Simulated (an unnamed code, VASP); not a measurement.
# Te (Tellurium): VASP beside the unnamed code

Wanted: the spread between two codes on one cell, functional and k mesh.

Main program and level: unnamed code; plane waves, with VASP 6.6.1 beside it; band structure at r2SCAN0.

The database entry behind the starting cell differs from later determinations by our own check (inner coordinate of an old entry), so it need not match the best structure at ambient conditions.

**1. Starting point**

It takes space group P3_121 (No. 152, trigonal). Conventional cell: a = 4.454 Å, b = 4.454 Å, c = 5.924 Å, α = 90.00°, β = 90.00°, γ = 120.00°. Te has 2 Te at 2.86 Å nearest.

As a file:

```
Te
1.0
     4.45400    0.00000    0.00000
    -2.22700    3.85728    0.00000
     0.00000    0.00000    5.92400
Te
3
Direct
  0.26900 0.00000 0.33333
  0.00000 0.26900 0.66667
  0.73100 0.73100 0.00000
```

**2. VASP: band structure, r2SCAN0**

Levels along a path test the potential and the projectors away from the mesh points.

Lines of VASP's logs that name or quote its potential files are left out.

Input file INCAR:

```
SYSTEM = Te
PREC = Accurate
ENCUT = 400
EDIFF = 1E-06
NELM = 100
ISMEAR = 0
SIGMA = 0.02
LREAL = .FALSE.
ALGO = Normal
LHFCALC = .TRUE.
AEXX = 0.25
METAGGA = R2SCAN
LASPH = .TRUE.
NBANDS = 15
PRECFOCK = Fast
HFRCUT = -1
LORBIT = 11
LWAVE = .FALSE.
LCHARG = .FALSE.
KPAR = 4
```

Input file POSCAR:

```
Te
1.0
    4.4540000000      0.0000000000      0.0000000000
   -2.2270000000      3.8572771485      0.0000000000
    0.0000000000      0.0000000000      5.9240000000
Te
3
Direct
    0.2690000000      0.0000000000      0.3333333333
    0.0000000000      0.2690000000      0.6666666667
    0.7310000000      0.7310000000      0.0000000000
```

Input file KPOINTS:

```
Automatic mesh
0
Gamma
4 4 3
0 0 0
```

Input file KPOINTS_OPT:

```
Line mode
6
Line-mode
Reciprocal
  0.00000000   0.00000000   0.00000000 GAMMA
  0.50000000   0.00000000   0.00000000 M

  0.50000000   0.00000000   0.00000000 M
  0.33333333   0.33333333   0.00000000 K

  0.33333333   0.33333333   0.00000000 K
  0.00000000   0.00000000   0.00000000 GAMMA

  0.00000000   0.00000000   0.00000000 GAMMA
  0.00000000   0.00000000   0.50000000 A

  0.00000000   0.00000000   0.50000000 A
  0.50000000   0.00000000   0.50000000 L

  0.50000000   0.00000000   0.50000000 L
  0.33333333   0.33333333   0.50000000 H

  0.33333333   0.33333333   0.50000000 H
  0.00000000   0.00000000   0.50000000 A

  0.50000000   0.00000000   0.50000000 L
  0.50000000   0.00000000   0.00000000 M

  0.33333333   0.33333333   0.00000000 K
  0.33333333   0.33333333   0.50000000 H
```

Potentials, in the order of the species: Te (PBE family, release 64).

On the command line:

```console
mpirun -np 4 vasp_std
```

Numbers of over 12 decimals in the logs are rounded to 6 here.

The program printed:

```text
[banner, memory and clock lines left out]
running    4 mpi-ranks, on    1 nodes
 distrk:  each k-point on    1 cores,    4 groups
 distr:  one band on    1 cores,    1 groups

 POSCAR found type information on POSCAR Te
 POSCAR found :  1 types and       3 ions
|                                                                             |
|               ----> ADVICE to this user running VASP <----                  |
|                                                                             |
|     You enforced a specific xc type in the INCAR file but a different       |
|     [... a line on the potential file left out ...]
|     I HOPE YOU KNOW WHAT YOU ARE DOING!                                     |
|                                                                             |

 LDA part: xc-table for (None), standard interpolation
 found WAVECAR, reading the header
 POSCAR, INCAR and KPOINTS ok, starting setup
 FFT: planning ... GRIDC
 FFT: planning ... GRID_SOFT
 FFT: planning ... GRID
 HFRCUT set to (new)   10.526070
 reading WAVECAR
 the WAVECAR file was read successfully
 initial charge from wavefunction
 entering main loop
       N       E                     dE             d eps       ncg     rms          rms(c)
DAV:   1    -0.636774690686E+02   -0.63677E+02   -0.27648E+00   270   0.116E+01    0.176E+01
DAV:   2    -0.637160965026E+02   -0.38627E-01   -0.86052E-02   312   0.209E+00    0.118E+01
DAV:   3    -0.637181486372E+02   -0.20521E-02   -0.57201E-03   347   0.461E-01    0.754E+00
DAV:   4    -0.637183560246E+02   -0.20739E-03   -0.11037E-03   347   0.213E-01    0.470E+00
DAV:   5    -0.637184422549E+02   -0.86230E-04   -0.29926E-04   347   0.117E-01    0.290E+00
DAV:   6    -0.637184914092E+02   -0.49154E-04   -0.85823E-05   340   0.638E-02    0.179E+00
DAV:   7    -0.637185170690E+02   -0.25660E-04   -0.26927E-05   333   0.367E-02    0.110E+00
DAV:   8    -0.637185299489E+02   -0.12880E-04   -0.95277E-06   340   0.224E-02    0.678E-01
DAV:   9    -0.637185363418E+02   -0.63929E-05   -0.35094E-06   312   0.138E-02    0.418E-01
DAV:  10    -0.637185395000E+02   -0.31582E-05   -0.11470E-06   184   0.852E-03    0.255E-01
DAV:  11    -0.637185410817E+02   -0.15817E-05   -0.69339E-07   198   0.725E-03    0.158E-01
DAV:  12    -0.637185419240E+02   -0.84239E-06   -0.25181E-07   177   0.456E-03
   1 F= -.63718542E+02 E0= -.63718542E+02  d E =-.556398E-25
 Start KPOINTS_OPT (optional k-point list driver)
k-point batch [1-9\54]
       N       E                     dE             ncg
DAV:   1     0.569323869920E+03   -0.22316E+04      270
DAV:   2    -0.107369618208E+03   -0.67669E+03      333
DAV:   3    -0.185268538841E+03   -0.77899E+02      326
DAV:   4    -0.187691181755E+03   -0.24226E+01      412
DAV:   5    -0.187717557894E+03   -0.26376E-01      354
DAV:   6    -0.187717875695E+03   -0.31780E-03      391
DAV:   7    -0.187717879519E+03   -0.38236E-05      293
DAV:   8    -0.187717879597E+03   -0.77643E-07      240
[...]
k-point batch [46-54\54]
       N       E                     dE             ncg
DAV:   1     0.479467779305E+03   -0.36963E+04      270
DAV:   2    -0.161336797544E+03   -0.64080E+03      333
DAV:   3    -0.227161059851E+03   -0.65824E+02      319
DAV:   4    -0.229087836017E+03   -0.19268E+01      398
DAV:   5    -0.229109082899E+03   -0.21247E-01      340
DAV:   6    -0.229109328411E+03   -0.24551E-03      391
DAV:   7    -0.229109331420E+03   -0.30086E-05      262
DAV:   8    -0.229109331500E+03   -0.79958E-07      226
```

Parts of OUTCAR (step 2):

```text
ion  position               nearest neighbor table
   1  0.269  0.000  0.333-   3 2.86   2 2.86   3 3.47   3 3.47   2 3.47   2 3.47
   2  0.000  0.269  0.667-   3 2.86   1 2.86   3 3.47   3 3.47   1 3.47   1 3.47
   3  0.731  0.731  0.000-   1 2.86   2 2.86   1 3.47   2 3.47   2 3.47   1 3.47

  LATTYP: Found a hexagonal cell.
 ALAT       =     4.4540000000
 C/A-ratio  =     1.3300404131

 Subroutine GETGRP returns: Found  6 space group operations
 (whereof  2 operations were pure point group operations)

The static configuration has the point symmetry C_2 .
 The point group associated with its full space group is D_3 .

 Found      9 irreducible k-points:

   k-points           NKPTS =      9   k-points in BZ     NKDIM =     48   number of bands    NBANDS=     15

   dimension x,y,z NGX =    30 NGY =   30 NGZ =   40
   dimension x,y,z NGXF=    60 NGYF=   60 NGZF=   80

   ENCUT  =  400.0 eV  29.40 Ry    5.42 a.u.   7.26  7.26  9.66*2*pi/ulx,y,z

   NELECT =      18.0000    total number of electrons

 k-points in reciprocal lattice and weights: Automatic mesh
   0.00000000  0.00000000  0.00000000       0.021
   0.25000000  0.00000000  0.00000000       0.125
   0.50000000  0.00000000  0.00000000       0.062
   0.25000000  0.25000000  0.00000000       0.125
   0.00000000  0.00000000  0.33333333       0.042
   0.25000000  0.00000000  0.33333333       0.125
   0.00000000  0.25000000  0.33333333       0.125
   0.50000000  0.00000000  0.33333333       0.125
   0.25000000  0.25000000  0.33333333       0.250

  exchange ACFDT corr.  =         0.00000000  see jH, gK, PRB 81, 115126

 average (electrostatic) potential at core
       1 -88.4355       2 -88.4355       3 -88.4355

 E-fermi :   5.0540

 k-point     1 :       0.0000    0.0000    0.0000
  band No.  band energies     occupation
    ...
      5       2.1361      2.00000
      6       2.1361      2.00000
      7       3.2050      2.00000
      8       3.2050      2.00000
      9       4.0893      2.00000
     10       7.4083      0.00000
     11       7.4083      0.00000
     12       8.1494      0.00000
     13      11.7346      0.00000
     14      11.7347      0.00000
    ...

 k-point     2 :       0.2500    0.0000    0.0000
  band No.  band energies     occupation
    ...
      5       0.7739      2.00000
      6       1.2552      2.00000
      7       3.5078      2.00000
      8       4.0625      2.00000
      9       4.2007      2.00000
     10       7.2160      0.00000
     11       7.4635      0.00000
     12       8.3355      0.00000
     13      10.4696      0.00000
     14      12.1243      0.00000
    ...

 k-point     3 :       0.5000    0.0000    0.0000
  band No.  band energies     occupation
    ...
      5       0.1427      2.00000
      6       1.0107      2.00000
      7       1.1046      2.00000
      8       4.0361      2.00000
      9       4.2312      2.00000
     10       7.2054      0.00000
     11       7.3001      0.00000
     12       9.5340      0.00000
     13      10.5389      0.00000
     14      14.3945      0.00000
    ...

  energy-cutoff  :      400.00
  volume of cell :      101.78
      direct lattice vectors                 reciprocal lattice vectors
     4.454000000  0.000000000  0.000000000     0.224517288  0.129625117  0.000000000
    -2.227000000  3.857277149  0.000000000     0.000000000  0.259250233  0.000000000
     0.000000000  0.000000000  5.924000000     0.000000000  0.000000000  0.168804862

 POSITION                                       TOTAL-FORCE (eV/Angst)
 -----------------------------------------------------------------------------------
      1.19813      0.00000      1.97467        -0.571985      0.000000      0.000000
     -0.59906      1.03761      3.94933         0.285993     -0.495354     -0.000000
      1.62794      2.81967      0.00000         0.285993      0.495354      0.000000
 -----------------------------------------------------------------------------------
    total drift:                                0.000000      0.000000      0.000000

  FREE ENERGIE OF THE ION-ELECTRON SYSTEM (eV)
  ---------------------------------------------------
  free  energy   TOTEN  =       -63.7185419240 eV

  energy  without entropy=      -63.7185419240  energy(sigma->0) =      -63.71854192

 total charge
# of ion       s       p       d       tot
------------------------------------------
    1        1.399   1.944   0.044   3.387
    2        1.399   1.944   0.044   3.387
    3        1.399   1.944   0.044   3.387
--------------------------------------------------
tot          4.198   5.832   0.132  10.161

[... 3 further parts left out ...]
```

The k-mesh is coarse for unscreened exact exchange, which converges slowly with it.

(Part 1 of 2 ends here.)

[Lines on the potential files, build, host, timing and source positions are cut from VASP's logs without a mark.]

[Logs are printed without paths, hosts, clocks, repeated set-up lines and the standing remarks that a program may print on its own settings, such as how far it seeks lower states.]

[Hosts, paths, dates, database ids (printed as entryN), source tags and the programs' standing remarks are cut or masked in the printed files.]
